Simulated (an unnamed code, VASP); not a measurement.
# GaCuSe2 in two plane-wave programs, part 2 of 2

Wanted: the spread between two codes on one cell, functional and k mesh. The cell is taken from a series of runs on this material, whose earlier steps may have relaxed, scaled, displaced or heated it; both programs get it as it stands.

VASP 6.6.1 and the unnamed code.

So far. Step 4 (Side by side): The largest component of a force difference here is 18 meV/Å. A gap on the mesh is an upper bound, since the band edges may lie between its points.

**6. VASP: single point, PBE, pair 2**

Level of this step: PBE, no spin polarisation; plane waves and PAW (Ga_d, Cu, Se) (VASP).

The same cell, functional, mesh and smearing now go to VASP, with its own data sets.

The input, INCAR:

```
SYSTEM = GaCuSe2
PREC = Accurate
ENCUT = 600
EDIFF = 1E-06
NELM = 120
ISMEAR = -1
SIGMA = 0.02
LREAL = .FALSE.
ALGO = Normal
GGA = PE
NBANDS = 44
LASPH = .TRUE.
LORBIT = 11
LWAVE = .FALSE.
LCHARG = .FALSE.
ISIF = 2
GGA_COMPAT = .FALSE.
EFERMI = MIDGAP
KPAR = 2
```

The input, POSCAR:

```
GaCuSe2
1.0
   -2.7955022500      2.7955022500      5.5130000000
    2.7955022500     -2.7955022500      5.5130000000
    2.7955022500      2.7955022500     -5.5130000000
Ga Cu Se
2 2 4
Direct
    0.5000000000      0.5000000000      0.0000000000
    0.2500000000      0.7500000000      0.5000000000
    1.0000000000      0.0000000000      0.0000000000
    0.7500000000      0.2500000000      0.5000000000
    0.3750000000      0.3681753930      0.4931753930
    0.6318246070      0.1250000000      0.0068246070
    0.8750000000      0.8818246070      0.5068246070
    0.1181753930      0.6250000000      0.9931753930
```

The input, KPOINTS:

```
Automatic mesh
0
Gamma
6 6 6
0 0 0
```

The projector-augmented-wave data sets are Ga_d, Cu and Se (PBE family, release 64).

On the command line:

```
$ mpirun -np 2 vasp_std
```

Numbers of over 12 decimals in the logs are rounded to 6 here.

What it wrote:

```text
[... set-up lines as in an earlier step ...]
 entering main loop
       N       E                     dE             d eps       ncg     rms          rms(c)
DAV:   1     0.751593827755E+03    0.75159E+03   -0.34346E+04  2712   0.241E+03
DAV:   2     0.109777287400E+03   -0.64182E+03   -0.62301E+03  2664   0.608E+02
DAV:   3    -0.212302011433E+02   -0.13101E+03   -0.12634E+03  3136   0.226E+02
DAV:   4    -0.322891927608E+02   -0.11059E+02   -0.10903E+02  3680   0.625E+01
[...]
DAV:  14    -0.310278002790E+02   -0.86964E-05   -0.46679E-05  3732   0.109E-01    0.111E-02
DAV:  15    -0.310277979410E+02    0.23380E-05   -0.14285E-05  3060   0.781E-02    0.299E-03
DAV:  16    -0.310277985894E+02   -0.64842E-06   -0.37542E-06  2600   0.100E-02
   1 F= -.31027799E+02 E0= -.31027792E+02  d E =-.126747E-04
```

From OUTCAR (step 6):

```text
  Total        3.7783328      3.7783328      4.0144263      0.0000000      0.0000000      0.0000000
  in kB       35.1271662     35.1271662     37.3221278      0.0000000      0.0000000      0.0000000
  external PRESSURE =      35.8588201 kB  Pullay stress =       0.0000000 kB

 POSITION                                       TOTAL-FORCE (eV/Angst)
 -----------------------------------------------------------------------------------
      0.00000      0.00000      5.51300        -0.000000      0.000000      0.000000
      2.79550      0.00000      2.75650        -0.000000      0.000000     -0.000000
      0.00000      0.00000      0.00000        -0.000000      0.000000      0.000000
      0.00000      2.79550      2.75650        -0.000000      0.000000      0.000000
      1.35959      1.39775      1.37825         0.010217      0.000000     -0.000000
     -1.39775      1.43591      4.13475        -0.000000     -0.010217      0.000000
      1.43591      1.39775      6.89125        -0.010217      0.000000      0.000000
      4.19325      1.35959     -1.37825        -0.000000      0.010217     -0.000000
 -----------------------------------------------------------------------------------
    total drift:                               -0.000001     -0.000001     -0.000002

  FREE ENERGIE OF THE ION-ELECTRON SYSTEM (eV)
  ---------------------------------------------------
  free  energy   TOTEN  =       -31.0277985894 eV

  energy  without entropy=      -31.0277859147  energy(sigma->0) =      -31.02779225

[... 1 part as in an earlier step ...]

[... 2 further parts left out ...]
[key lines of the parts left out:]
E-fermi :   4.2756
```

The run ends at a pressure of 3.59 GPa, with forces up to 0.010 eV/Å.

**7. Comparison**

What differs besides the data sets and the points named for the pairs above, as far as they apply: the data sets hold 128 valence electrons in the unnamed code (on its PAW soft_1 files) and 72 in VASP. Total energies have different zeros and are not compared.

Compared:

```csv
quantity,unnamed code,VASP,difference
pressure (GPa),3.39,3.59,-0.20
gap on the k mesh (eV),0.188,0.208,-0.020
```

The largest component of a force difference here is 15 meV/Å. A gap on the mesh is an upper bound, since the band edges may lie between its points.

**8. The unnamed code: single point, PBE, pair 3**

A single point takes one fixed geometry, so differences don't come from the geometry; what else differs is listed under the comparison. The cell compared in this pair holds 174.07 Å³, against 172.33 Å³ for the pair before.

The cell is taken from a series of runs on this material, whose earlier steps may have relaxed, scaled, displaced or heated it; both programs get it as it stands.

The input, input.yaml:

```yaml
crystal:
  lattice:
    - [-2.80955, 2.80955, 5.513]
    - [2.80955, -2.80955, 5.513]
    - [2.80955, 2.80955, -5.513]
  atoms:
    - { symbol: Ga, position: [0.5, 0.5, 0.0] }
    - { symbol: Ga, position: [0.25, 0.75, 0.5] }
    - { symbol: Cu, position: [0.0, 0.0, 0.0] }
    - { symbol: Cu, position: [0.75, 0.25, 0.5] }
    - { symbol: Se, position: [0.375, 0.3683746378, 0.4933746378] }
    - { symbol: Se, position: [0.6316253622, 0.125, 1.0066253622] }
    - { symbol: Se, position: [0.875, 0.8816253622, 0.5066253622] }
    - { symbol: Se, position: [0.1183746378, 0.625, -0.0066253622] }
kpoints:
  mp_grid: { grid: [6, 6, 6] }
  band_path:
    path:
      - [0.0, 0.0, 0.0]
      - [0.0, 0.0, 0.5]
      - [0.25, 0.25, 0.25]
      - [0.0, 0.5, 0.0]
      - [0.5, 0.5, -0.5]
      - [0.31492883, 0.68507117, -0.31492883]
      - [-0.31492883, 0.31492883, 0.31492883]
      - [-0.12985765, 0.12985765, 0.5]
    npoints: 1
hamiltonian:
  xc: pbe
  pseudopotentials: { kind: paw, paw: { folder: soft_1 } }
scf:
  occupations: { method: fermi_dirac, width: 0.02 }
  n_extra_bands: 6
output:
  eigenvalues: true
  forces: true
  stress: true
```

On the command line:

```
$ dft run input.yaml --threads 2 --pin off --max-ram 92160MiB --backend cuda --events-out ev --progress --plain --runs-dir out --devices 1 --max-vram 13GiB
```

What it wrote:

```text
[...]
GPUs: using 1 of 1 available (devices: 1).
[...]
GPU FFT provider: cuFFT
GPU libraries: cuBLAS 13.8.2, cuFFT 12.4.0, cuSOLVER 12.3.4
Crystal: 8 atoms, lattice volume = 174.069 Å³
Basis set: ecut = 420 eV, 3451 PW (Γ), exchange–correlation on 96×96×96 points (8 copies of the dense FFT grid, shifted against one another)
[...]
k-point 0: bands = [... 60 lower, 6.9439, 8.4566, 8.4566, 8.5820, 8.7243, 10.4202, 10.6560, 12.5124, ... 2 higher]
  k-point 1: bands = [... 60 lower, 7.0760, 7.4107, 8.2059, 8.3809, 9.8555, 10.6318, 11.5003, 12.2779, ... 2 higher]
  k-point 2: bands = [... 60 lower, 7.2865, 7.3387, 7.8491, 8.1918, 10.2233, 10.4053, 11.6478, 12.0342, ... 2 higher]
  k-point 29: bands = [... 60 lower, 7.3016, 7.3016, 7.6102, 7.6102, 10.3058, 10.3058, 10.4788, 10.4788, ... 2 higher]
[key lines of the parts left out:]
SCF converged after 11 iterations
Free energy (F): -42696.537706 eV
Fermi energy:    8.653300 eV
P = ⅓ Tr σ = 2.6372 GPa (26.372 kbar)
```

The job ended after 6.4 s (1 × NVIDIA H100 80GB HBM3 (shared by up to 6 runs) with 2 threads of AMD EPYC 7R13 (Zen 3), shared host; peak memory 1 GiB).

**9. VASP: single point, PBE, pair 3**

The same cell, functional, mesh and smearing now go to VASP, with its own data sets.

INCAR is that of step 6.

The input, POSCAR:

```
GaCuSe2
1.0
   -2.8095500000      2.8095500000      5.5130000000
    2.8095500000     -2.8095500000      5.5130000000
    2.8095500000      2.8095500000     -5.5130000000
Ga Cu Se
2 2 4
Direct
    0.5000000000      0.5000000000      0.0000000000
    0.2500000000      0.7500000000      0.5000000000
    0.0000000000      0.0000000000      0.0000000000
    0.7500000000      0.2500000000      0.5000000000
    0.3750000000      0.3683746378      0.4933746378
    0.6316253622      0.1250000000      0.0066253622
    0.8750000000      0.8816253622      0.5066253622
    0.1183746378      0.6250000000      0.9933746378
```

KPOINTS is that of step 6.

On the command line:

```
$ mpirun -np 2 vasp_std
```

What it wrote:

```text
[... set-up lines as in an earlier step ...]
 entering main loop
       N       E                     dE             d eps       ncg     rms          rms(c)
DAV:   1     0.754169282387E+03    0.75417E+03   -0.34372E+04  2704   0.240E+03
DAV:   2     0.111705194435E+03   -0.64246E+03   -0.62376E+03  2672   0.610E+02
DAV:   3    -0.216440628347E+02   -0.13335E+03   -0.12927E+03  3296   0.228E+02
DAV:   4    -0.323488311421E+02   -0.10705E+02   -0.10515E+02  3688   0.627E+01
[...]
DAV:  14    -0.310615718835E+02   -0.84463E-05   -0.53599E-05  3712   0.119E-01    0.121E-02
DAV:  15    -0.310615689861E+02    0.28974E-05   -0.18261E-05  3044   0.870E-02    0.279E-03
DAV:  16    -0.310615695940E+02   -0.60795E-06   -0.37307E-06  2624   0.917E-03
   1 F= -.31061570E+02 E0= -.31061553E+02  d E =-.324939E-04
```

Hardware: 2 MPI ranks of Intel Xeon 6975P-C (Granite Rapids), shared host.

Parts of OUTCAR (step 9):

```text
  Total        2.9320502      2.9320502      3.3637217      0.0000000     -0.0000000      0.0000000
  in kB       26.9873641     26.9873641     30.9605828      0.0000000     -0.0000000      0.0000000
  external PRESSURE =      28.3117703 kB  Pullay stress =       0.0000000 kB

 POSITION                                       TOTAL-FORCE (eV/Angst)
 -----------------------------------------------------------------------------------
      0.00000      0.00000      5.51300         0.000000     -0.000000     -0.000000
      2.80955     -0.00000      2.75650         0.000000     -0.000000      0.000000
      0.00000      0.00000      0.00000         0.000000     -0.000000      0.000000
     -0.00000      2.80955      2.75650         0.000000     -0.000000      0.000000
      1.36755      1.40478      1.37825         0.014100     -0.000000      0.000000
     -1.40478      1.44200      4.13475         0.000000     -0.014100     -0.000000
      1.44200      1.40477      6.89125        -0.014100     -0.000000     -0.000000
      4.21433      1.36755     -1.37825         0.000000      0.014100      0.000000
 -----------------------------------------------------------------------------------
    total drift:                               -0.000002     -0.000002     -0.000002

  FREE ENERGIE OF THE ION-ELECTRON SYSTEM (eV)
  ---------------------------------------------------
  free  energy   TOTEN  =       -31.0615695940 eV

  energy  without entropy=      -31.0615371001  energy(sigma->0) =      -31.06155335

[... 1 part as in an earlier step ...]

[... 2 further parts left out ...]
[key lines of the parts left out:]
E-fermi :   4.1589
```

The run ends at a pressure of 2.83 GPa, with forces up to 0.014 eV/Å.

**10. Side by side**

What differs besides the data sets and the points named for the pairs above, as far as they apply: the data sets hold 128 valence electrons in the unnamed code (on its PAW soft_1 files) and 72 in VASP. Total energies have different zeros and are not compared.

Both answers:

| quantity | unnamed code | VASP | difference |
| --- | --- | --- | --- |
| pressure (GPa) | 2.64 | 2.83 | -0.19 |
| gap on the k mesh (eV) | 0.142 | 0.162 | -0.020 |

The largest component of a force difference here is 15 meV/Å. A gap on the mesh is an upper bound, since the band edges may lie between its points.

**11. Outcome**

* difference in gap on the k mesh (single point, PBE, pair 1): -0.023 eV
* r.m.s. force difference (single point, PBE, pair 1): 7.3 meV/Å
* difference in gap on the k mesh (single point, PBE, pair 2): -0.020 eV
* r.m.s. force difference (single point, PBE, pair 2): 6.1 meV/Å
* difference in gap on the k mesh (single point, PBE, pair 3): -0.020 eV

**Reading.** The r.m.s. force difference is 7.3 meV/Å (single point, PBE, pair 1), within the 12 meV/Å picked in this series as the mark of a large difference. The data sets hold unlike numbers of valence electrons (128 in the unnamed code and 72 in VASP), so part of the differences may come from the potentials. 5 further pairs of this series are not shown here. Such differences can come from data sets, numerical settings and the points named under the comparisons, not from the functional's error against experiment.

[Lines on the potential files, build, host, timing and source positions are cut from VASP's logs without a mark.]

[Logs are printed without paths, hosts, clocks, repeated set-up lines and the standing remarks that a program may print on its own settings, such as how far it seeks lower states.]

[Hosts, paths, dates, database ids (printed as entryN), source tags and the programs' standing remarks are cut or masked in the printed files.]

[VASP runs that did not converge can be left out without a line of their own.]
